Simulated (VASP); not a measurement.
**InP: GW quasiparticle gap**

Aim: the quasiparticle gap of InP, and what it costs to get it. The cell is of the zinc-blende type, one of the forms listed for this formula. The start is a cell from a database of measured crystal structures.

Main program and level: VASP 6.6.1; PBE; plane waves and PAW (In_d_GW, P_GW), in the first sound run; inputs show where later runs differ.

The database entry behind the starting cell differs from later determinations by our own check (0.1 to 0.3 % short, probably kX units), so it need not match the best structure at ambient conditions.

### Step 1. Starting point

Symmetry: F-43m, No. 216, cubic system. The conventional cell has a = 5.861 Å, b = 5.861 Å, c = 5.861 Å, α = 90.00°, β = 90.00°, γ = 90.00°. Nearest to In lie 4 P at 2.54 Å. P has 4 In at 2.54 Å nearest. Farther neighbours are not listed.

Coordinates:

```xyz
2
Lattice="0.0000 2.9305 2.9305 2.9305 0.0000 2.9305 2.9305 2.9305 0.0000" Properties=species:S:1:pos:R:3 pbc="T T T"
In    0.0000    0.0000    0.0000
P     1.4652    1.4652    1.4652
```

### Step 2. Ground state, k-mesh 4×4×4

The orbitals come from a self-consistent PBE run with a tight EDIFF and a narrow smearing. KPOINTS_OPT adds the bands along a path, which shows whether the mesh holds the band edges.

The input, INCAR:

```
SYSTEM = InP
PREC = Accurate
ENCUT = 300
EDIFF = 1E-08
NELM = 100
ISMEAR = 0
SIGMA = 0.01
LREAL = .FALSE.
ALGO = Normal
GGA = PE
NBANDS = 15
LORBIT = 11
LWAVE = .TRUE.
LCHARG = .FALSE.
KPAR = 8
```

The input, POSCAR:

```
InP
1.0
    0.0000000000      2.9305000000      2.9305000000
    2.9305000000      0.0000000000      2.9305000000
    2.9305000000      2.9305000000      0.0000000000
In P
1 1
Direct
    0.0000000000      0.0000000000      0.0000000000
    0.2500000000      0.2500000000      0.2500000000
```

The input, KPOINTS:

```
Automatic mesh
0
Gamma
4 4 4
0 0 0
```

The input, KPOINTS_OPT:

```
Line mode
12
Line-mode
Reciprocal
  0.00000000   0.00000000   0.00000000 GAMMA
  0.50000000   0.00000000   0.50000000 X

  0.50000000   0.00000000   0.50000000 X
  0.50000000   0.25000000   0.75000000 W

  0.50000000   0.25000000   0.75000000 W
  0.37500000   0.37500000   0.75000000 K

  0.37500000   0.37500000   0.75000000 K
  0.00000000   0.00000000   0.00000000 GAMMA

  0.00000000   0.00000000   0.00000000 GAMMA
  0.50000000   0.50000000   0.50000000 L

  0.50000000   0.50000000   0.50000000 L
  0.62500000   0.25000000   0.62500000 U

  0.62500000   0.25000000   0.62500000 U
  0.50000000   0.25000000   0.75000000 W

  0.50000000   0.25000000   0.75000000 W
  0.50000000   0.50000000   0.50000000 L

  0.50000000   0.50000000   0.50000000 L
  0.37500000   0.37500000   0.75000000 K

  0.62500000   0.25000000   0.62500000 U
  0.50000000   0.00000000   0.50000000 X
```

The projector-augmented-wave data sets are In_d_GW and P_GW (PBE family, release 64).

On the command line:

```sh
$ mpirun -np 8 vasp_std
```

Output:

```text
[banner, memory and clock lines left out]
running    8 mpi-ranks, on    1 nodes
 distrk:  each k-point on    1 cores,    8 groups
 distr:  one band on    1 cores,    1 groups

 POSCAR found type information on POSCAR InP
 POSCAR found :  2 types and       2 ions
|                                                                             |
|           W    W    AA    RRRRR   N    N  II  N    N   GGGG   !!!           |
|           W    W   A  A   R    R  NN   N  II  NN   N  G    G  !!!           |
|           W    W  A    A  R    R  N N  N  II  N N  N  G       !!!           |
|           W WW W  AAAAAA  RRRRR   N  N N  II  N  N N  G  GGG   !            |
|           WW  WW  A    A  R   R   N   NN  II  N   NN  G    G                |
|           W    W  A    A  R    R  N    N  II  N    N   GGGG   !!!           |
|                                                                             |
|     For optimal performance we recommend to set                             |
|       NCORE = 2 up to number-of-cores-per-socket                            |
|     NCORE specifies how many cores store one orbital (NPAR=cpu/NCORE).      |
|     This setting can greatly improve the performance of VASP for DFT.       |
|     The default, NCORE=1 might be grossly inefficient on modern             |
|     multi-core architectures or massively parallel machines. Do your        |
|     Unfortunately you need to use the default for GW and RPA                |
|     calculations (for HF NCORE is supported but not extensively tested      |
|     yet).                                                                   |
|                                                                             |

 LDA part: xc-table for (Slater+PW92), standard interpolation
 POSCAR, INCAR and KPOINTS ok, starting setup
 FFT: planning ... GRIDC
 FFT: planning ... GRID_SOFT
 FFT: planning ... GRID
 WAVECAR not read
 entering main loop
       N       E                     dE             d eps       ncg     rms          rms(c)
DAV:   1     0.102946021830E+03    0.10295E+03   -0.62633E+03   305   0.179E+03
DAV:   2     0.134595696507E+01   -0.10160E+03   -0.93826E+02   380   0.426E+02
DAV:   3    -0.840067439615E+01   -0.97466E+01   -0.96763E+01   396   0.114E+02
DAV:   4    -0.867250284250E+01   -0.27183E+00   -0.27162E+00   372   0.190E+01
DAV:   5    -0.868868825429E+01   -0.16185E-01   -0.16183E-01   396   0.490E+00    0.624E+00
DAV:   6    -0.825576220753E+01    0.43293E+00   -0.68199E-01   434   0.294E+01    0.347E+00
DAV:   7    -0.822211198909E+01    0.33650E-01   -0.19942E-01   416   0.530E+00    0.139E+00
DAV:   8    -0.822383676279E+01   -0.17248E-02   -0.15784E-02   345   0.417E+00    0.161E-01
DAV:   9    -0.822425122256E+01   -0.41446E-03   -0.19212E-03   417   0.179E+00    0.665E-02
DAV:  10    -0.822437160163E+01   -0.12038E-03   -0.17070E-04   410   0.173E-01    0.197E-02
DAV:  11    -0.822443823407E+01   -0.66632E-04   -0.92427E-05   346   0.140E-01    0.165E-02
DAV:  12    -0.822443821563E+01    0.18446E-07   -0.47746E-06   426   0.363E-02    0.432E-03
DAV:  13    -0.822443860022E+01   -0.38459E-06   -0.72993E-07   353   0.125E-02    0.599E-04
DAV:  14    -0.822443862537E+01   -0.25153E-07   -0.60570E-08   364   0.227E-03    0.472E-04
DAV:  15    -0.822443865238E+01   -0.27009E-07   -0.47305E-09   274   0.207E-03    0.483E-05
DAV:  16    -0.822443865071E+01    0.16710E-08   -0.12400E-09   246   0.798E-04
   1 F= -.82244387E+01 E0= -.82244387E+01  d E =-.594521E-61
 Start KPOINTS_OPT (optional k-point list driver)
k-point batch [1-8\120]
       N       E                     dE             ncg
DAV:   1     0.215301563862E+03   -0.85686E+03      282
DAV:   2    -0.683350807004E+03   -0.89865E+03      349
DAV:   3    -0.792670694959E+03   -0.10932E+03      417
DAV:   4    -0.797638170482E+03   -0.49675E+01      335
DAV:   5    -0.797888213128E+03   -0.25004E+00      433
DAV:   6    -0.797905599914E+03   -0.17387E-01      314
DAV:   7    -0.797905959926E+03   -0.36001E-03      434
DAV:   8    -0.797905971353E+03   -0.11427E-04      314
DAV:   9    -0.797905971703E+03   -0.34983E-06      441
DAV:  10    -0.797905971716E+03   -0.13031E-07      271
DAV:  11    -0.797905971716E+03   -0.50670E-09      274
[...]
k-point batch [113-120\120]
       N       E                     dE             ncg
DAV:   1     0.592356615516E+02   -0.37780E+04      296
DAV:   2    -0.802088601256E+03   -0.86132E+03      394
DAV:   3    -0.874376421950E+03   -0.72288E+02      395
DAV:   4    -0.877964835326E+03   -0.35884E+01      402
DAV:   5    -0.878068243253E+03   -0.10341E+00      410
DAV:   6    -0.878070336061E+03   -0.20928E-02      410
DAV:   7    -0.878070410040E+03   -0.73979E-04      388
DAV:   8    -0.878070413990E+03   -0.39500E-05      402
DAV:   9    -0.878070414204E+03   -0.21409E-06      395
DAV:  10    -0.878070414210E+03   -0.59371E-08      299
 writing wavefunctions
```

Elapsed: 4.4 s, on 8 MPI ranks of Intel Xeon 6975P-C (Granite Rapids), shared host; peak memory 1 GiB.

Lines that name or quote the potential files are left out of all logs, and their timing lines are given in words.

From OUTCAR (step 2):

```text
ion  position               nearest neighbor table
   1  0.000  0.000  0.000-   2 2.54   2 2.54   2 2.54   2 2.54
   2  0.250  0.250  0.250-   1 2.54   1 2.54   1 2.54   1 2.54

  LATTYP: Found a face centered cubic cell.
 ALAT       =     5.8610000000

 Subroutine GETGRP returns: Found 24 space group operations
 (whereof 24 operations were pure point group operations)

The static configuration has the point symmetry T_d .

 Found      8 irreducible k-points:

   k-points           NKPTS =      8   k-points in BZ     NKDIM =      8   number of bands    NBANDS=     15

   dimension x,y,z NGX =    24 NGY =   24 NGZ =   24
   dimension x,y,z NGXF=    48 NGYF=   48 NGZF=   48

   ENCUT  =  300.0 eV  22.05 Ry    4.70 a.u.   5.85  5.85  5.85*2*pi/ulx,y,z

   NELECT =      18.0000    total number of electrons

 k-points in reciprocal lattice and weights: Automatic mesh
   0.00000000  0.00000000  0.00000000       0.016
   0.25000000  0.00000000  0.00000000       0.125
   0.50000000  0.00000000  0.00000000       0.062
   0.25000000  0.25000000  0.00000000       0.094
   0.50000000  0.25000000  0.00000000       0.375
  -0.25000000  0.25000000  0.00000000       0.188
   0.50000000  0.50000000  0.00000000       0.047
  -0.25000000  0.50000000  0.25000000       0.094

 average (electrostatic) potential at core
       1 -74.2588       2 -75.0455

 E-fermi :   4.0763

 k-point     1 :       0.0000    0.0000    0.0000
  band No.  band energies     occupation
    ...
      5     -10.1083      2.00000
      6      -7.5674      2.00000
      7       3.9611      2.00000
      8       3.9611      2.00000
      9       3.9611      2.00000
     10       4.6502      0.00000
     11       8.0164      0.00000
     12       8.0164      0.00000
     13       8.0164      0.00000
     14      12.5213      0.00000
    ...

 k-point     2 :       0.2500    0.0000    0.0000
  band No.  band energies     occupation
    ...
      5     -10.1055      2.00000
      6      -6.8896      2.00000
      7       0.5041      2.00000
      8       3.4000      2.00000
      9       3.4000      2.00000
     10       5.7319      0.00000
     11       8.7199      0.00000
     12       8.7199      0.00000
     13       9.2692      0.00000
     14      12.5109      0.00000
    ...

 k-point     3 :       0.5000    0.0000    0.0000
  band No.  band energies     occupation
    ...
      5     -10.0943      2.00000
      6      -5.8372      2.00000
      7      -1.7951      2.00000
      8       2.9832      2.00000
      9       2.9832      2.00000
     10       5.4366      0.00000
     11       8.7408      0.00000
     12       8.7408      0.00000
     13      11.0552      0.00000
     14      13.4299      0.00000
    ...

  Total        1.0016459      1.0016459      1.0016459     -0.0000000     -0.0000000      0.0000000
  in kB       31.8837686     31.8837686     31.8837686     -0.0000000     -0.0000000      0.0000000
  external PRESSURE =      31.8837686 kB  Pullay stress =       0.0000000 kB

  energy-cutoff  :      300.00
  volume of cell :       50.33
      direct lattice vectors                 reciprocal lattice vectors
     0.000000000  2.930500000  2.930500000    -0.170619348  0.170619348  0.170619348
     2.930500000  0.000000000  2.930500000     0.170619348 -0.170619348  0.170619348
     2.930500000  2.930500000  0.000000000     0.170619348  0.170619348 -0.170619348

 POSITION                                       TOTAL-FORCE (eV/Angst)
 -----------------------------------------------------------------------------------
      0.00000      0.00000      0.00000         0.000000      0.000000      0.000000
      1.46525      1.46525      1.46525        -0.000000     -0.000000     -0.000000
 -----------------------------------------------------------------------------------
    total drift:                               -0.000001     -0.000001     -0.000001

  FREE ENERGIE OF THE ION-ELECTRON SYSTEM (eV)
  ---------------------------------------------------
  free  energy   TOTEN  =        -8.2244386507 eV

  energy  without entropy=       -8.2244386507  energy(sigma->0) =       -8.22443865

 total charge
# of ion       s       p       d       f       tot
--------------------------------------------------
    1        0.774   0.713  10.057   0.021  11.565
    2        1.122   1.722   0.032   0.000   2.876
--------------------------------------------------
tot          1.896   2.435  10.089   0.021  14.441

[... 3 further parts left out ...]
```

This step gave:

| Item | Value |
| --- | --- |
| free energy (TOTEN) | -8.224 eV |
| Fermi energy | 4.076 eV |
| pressure | 3.188 GPa |
| least gap on mesh and path | 0.6891 eV |
| least direct gap on mesh and path | 0.6891 eV |

The highest empty bands on the path are converged less tightly, to about 0.1 eV. The electronic bands at the labelled points (eV, zero at the valence-band top; v1 is the highest filled band, c1 the lowest empty one):

| point | v3 | v2 | v1 | c1 | c2 | c3 | c4 |
| --- | --- | --- | --- | --- | --- | --- | --- |
| Γ | 0.00 | 0.00 | 0.00 | 0.69 | 4.06 | 4.06 | 4.06 |
| 0.45 of the way | -3.03 | -1.26 | -1.26 | 2.61 | 3.08 | 6.04 | 6.04 |
| X | -5.78 | -2.33 | -2.33 | 1.74 | 2.25 | 9.21 | 9.56 |
| 0.45 of the way | -5.72 | -2.62 | -2.62 | 2.52 | 2.95 | 7.87 | 7.90 |
| W | -5.63 | -2.96 | -2.93 | 4.28 | 4.36 | 5.54 | 6.19 |
| 0.45 of the way | -5.63 | -3.20 | -2.44 | 3.24 | 4.41 | 6.25 | 6.82 |
| K | -5.64 | -3.32 | -1.95 | 2.34 | 4.37 | 7.48 | 7.53 |
| 0.45 of the way | -4.11 | -2.26 | -0.69 | 2.90 | 4.88 | 5.12 | 5.13 |
| Γ | 0.00 | 0.00 | 0.00 | 0.69 | 4.06 | 4.06 | 4.06 |
| 0.45 of the way | -3.12 | -0.49 | -0.49 | 1.80 | 4.70 | 4.70 | 5.05 |
| L | -5.76 | -0.98 | -0.98 | 1.48 | 4.78 | 4.78 | 7.09 |
| 0.45 of the way | -5.62 | -2.34 | -1.33 | 2.60 | 4.43 | 5.60 | 7.04 |
| U | -5.64 | -3.32 | -1.95 | 2.34 | 4.37 | 7.48 | 7.53 |
| 0.45 of the way | -5.63 | -3.24 | -2.32 | 2.99 | 4.40 | 6.48 | 7.00 |
| W | -5.63 | -2.96 | -2.93 | 4.28 | 4.36 | 5.54 | 6.19 |
| 0.55 of the way | -5.59 | -2.55 | -1.53 | 2.99 | 4.18 | 5.78 | 7.14 |
| L | -5.76 | -0.98 | -0.98 | 1.48 | 4.78 | 4.78 | 7.09 |
| 0.45 of the way | -5.62 | -2.34 | -1.33 | 2.60 | 4.43 | 5.60 | 7.04 |
| K | -5.64 | -3.32 | -1.95 | 2.34 | 4.37 | 7.48 | 7.53 |
| jump to U | -5.64 | -3.32 | -1.95 | 2.34 | 4.37 | 7.48 | 7.53 |
| 0.55 of the way | -5.75 | -2.70 | -2.25 | 1.99 | 2.74 | 8.47 | 8.79 |
| X | -5.78 | -2.33 | -2.33 | 1.74 | 2.25 | 9.21 | 9.56 |

Of the projections kept (In, P), the largest for each band there; the rest of the weight can lie on other orbitals:

```
point       v3      v2      v1       c1       c2       c3       c4
    Γ   P 0.76  P 0.76  P 0.76   P 0.51  In 0.78  In 0.78  In 0.78
    X  In 0.72  P 0.64  P 0.64  In 0.63  In 0.64   P 0.75  In 0.54
    W  In 0.73  P 0.63  P 0.59   P 0.68   P 0.54  In 0.67  In 0.63
    K  In 0.71  P 0.60  P 0.65  In 0.63   P 0.57  In 0.51   P 0.57
    Γ   P 0.76  P 0.76  P 0.76   P 0.51  In 0.78  In 0.78  In 0.78
    L  In 0.62  P 0.69  P 0.69  In 0.61  In 0.67  In 0.67   P 0.69
```

The electronic bands as a text plot (rows in eV, shown from -5.8 to 4.1 only):

```
    3.9 |++                    ++++              + +          +
    3.4 |  +        +                               +
    3.0 |   +++     +  +   +++                       +
    2.6 |   +  ++  +    + +   +             +++ +     +    ++  +
    2.2 |  + ++  +++     +     +           +   +          +  ++ +
    1.8 | +    ++++             +   ++++               + +     ++
    1.4 |                          +    +++             +
    1.0 |+                       +
    0.6 |                         +
    0.2 |                        **
   -0.2 |**                    *** ***
   -0.7 |  *                 *** *    **
   -1.1 | * *              **      *    ****           ****
   -1.5 |    *            *     *          ***       *** * **
   -1.9 |  *  **        **    **    *         **    *     *  **
   -2.3 |   *   ***    *     *       *      *   *     *        **
   -2.7 |          ** *     *                    * * *     *   *
   -3.1 |            *******                 ********       * *
   -3.5 |    *                *                              *
   -3.9 |                    *        *
   -4.3 |     *                        *
   -4.8 |      *            *
   -5.2 |       *         **            *
   -5.6 |        *********               ************************
         Γ       X    W  K        Γ      L     U  W     L   K|U X
```

The cell has a gap of 0.689 eV on mesh and path and a pressure of +3.2 GPa, which holds the misfit of the given cell and coordinates with this functional, and any error of cutoff, mesh and data sets. Spin-orbit coupling is left out, which can shift or reorder these edges.

### Step 3. Empty bands, k-mesh 4×4×4

ALGO = Exact makes the empty bands from the converged ground state in one step. LOPTICS writes the k-derivatives of the orbitals (WAVEDER), which give the long-wavelength limit of the screening.

The input, INCAR:

```
SYSTEM = InP
PREC = Accurate
ENCUT = 300
ISMEAR = 0
SIGMA = 0.01
LREAL = .FALSE.
GGA = PE
NBANDS = 120
ALGO = Exact
NELM = 1
LWAVE = .TRUE.
LCHARG = .FALSE.
LOPTICS = .TRUE.
NEDOS = 1000
CSHIFT = 0.1
```

POSCAR is that of step 2.

KPOINTS is that of step 2.

On the command line:

```sh
$ mpirun -np 8 vasp_std
```

Output:

```text
[banner, memory and clock lines left out]
running    8 mpi-ranks, on    1 nodes
 distrk:  each k-point on    8 cores,    1 groups
 distr:  one band on    1 cores,    8 groups

 POSCAR found type information on POSCAR InP
 POSCAR found :  2 types and       2 ions
 [... a notice as in an earlier step ...]

 LDA part: xc-table for (Slater+PW92), standard interpolation
 found WAVECAR, reading the header
  number of bands has changed, file:    15 present:   120
  trying to continue reading WAVECAR, but it might fail
 POSCAR, INCAR and KPOINTS ok, starting setup
 FFT: planning ... GRIDC
 FFT: planning ... GRID_SOFT
 FFT: planning ... GRID
 reading WAVECAR
 random initialization beyond band           15
 the WAVECAR file was read successfully
 initial charge from wavefunction
 entering main loop
       N       E                     dE             d eps       ncg     rms          rms(c)
DIA:   1    -0.822443865300E+01   -0.82244E+01    0.00000E+00     0   0.000E+00
   1 F= -.82244387E+01 E0= -.82244387E+01  d E =-.116798E-13
 writing wavefunctions
 optical routines
 imaginary and real dielectric function
 recalculating local potential from charge density
 direction            1
 direction            2
 direction            3
```

Run time: 2.2 s. Hardware: 8 MPI ranks; peak memory 0.95 GiB.

Parts of OUTCAR (step 3):

```text
The static configuration has the point symmetry T_d .

 Found      8 irreducible k-points:

   k-points           NKPTS =      8   k-points in BZ     NKDIM =      8   number of bands    NBANDS=    120

   NELECT =      18.0000    total number of electrons

 E-fermi :   4.0099

  Total        1.0013048      1.0013048      1.0013048      0.0000000      0.0000000     -0.0000000
  in kB       31.8729084     31.8729084     31.8729084      0.0000000      0.0000000     -0.0000000
  external PRESSURE =      31.8729084 kB  Pullay stress =       0.0000000 kB

 POSITION                                       TOTAL-FORCE (eV/Angst)
 -----------------------------------------------------------------------------------
      0.00000      0.00000      0.00000        -0.000000     -0.000000     -0.000000
      1.46525      1.46525      1.46525         0.000000      0.000000      0.000000
 -----------------------------------------------------------------------------------
    total drift:                               -0.000001     -0.000001     -0.000001

  FREE ENERGIE OF THE ION-ELECTRON SYSTEM (eV)
  ---------------------------------------------------
  free  energy   TOTEN  =        -8.2244386530 eV

  energy  without entropy=       -8.2244386530  energy(sigma->0) =       -8.22443865

 plasma frequency squared (from intraband transitions) (eV^2)
  --------------------------------------------------------------------------------------
       0.000       0.000       0.000
       0.000       0.000      -0.000
       0.000      -0.000       0.000

[... 14 parts as in an earlier step ...]
```

The gap is read on the k-mesh alone, so it is an upper bound where the band edges lie off the mesh.

A gap read on the k-mesh alone can miss the band edges.

Numbers from this step:

* gap on the k-mesh: 0.6891 eV
* least direct gap on the k-mesh: 0.6891 eV

WAVECAR now holds 120 bands for 18 electrons. Its independent-particle dielectric tensor has xx, yy, zz = 46.6, 46.6, 46.6 on this mesh, which isn't tested for convergence in mesh or bands and lacks local fields. A value this large is set by the few k points at the smallest gap, and it enters the screening of any GW step.

(Part 1 of 3 ends here.)

[Lines on the potential files, build, host, timing and source positions are cut from VASP's logs without a mark.]

[Logs are printed without paths, hosts, clocks, repeated set-up lines and the standing remarks that a program may print on its own settings, such as how far it seeks lower states.]

[Hosts, paths, dates, database ids (printed as entryN), source tags and the programs' standing remarks are cut or masked in the printed files.]

[Pressures printed for these runs are not shown converged in the cutoff: they can be off by several GPa and have the wrong sign.]

[In band tables of VASP the shares of atoms and orbitals are scaled to a sum of 1 inside the atoms' spheres.]
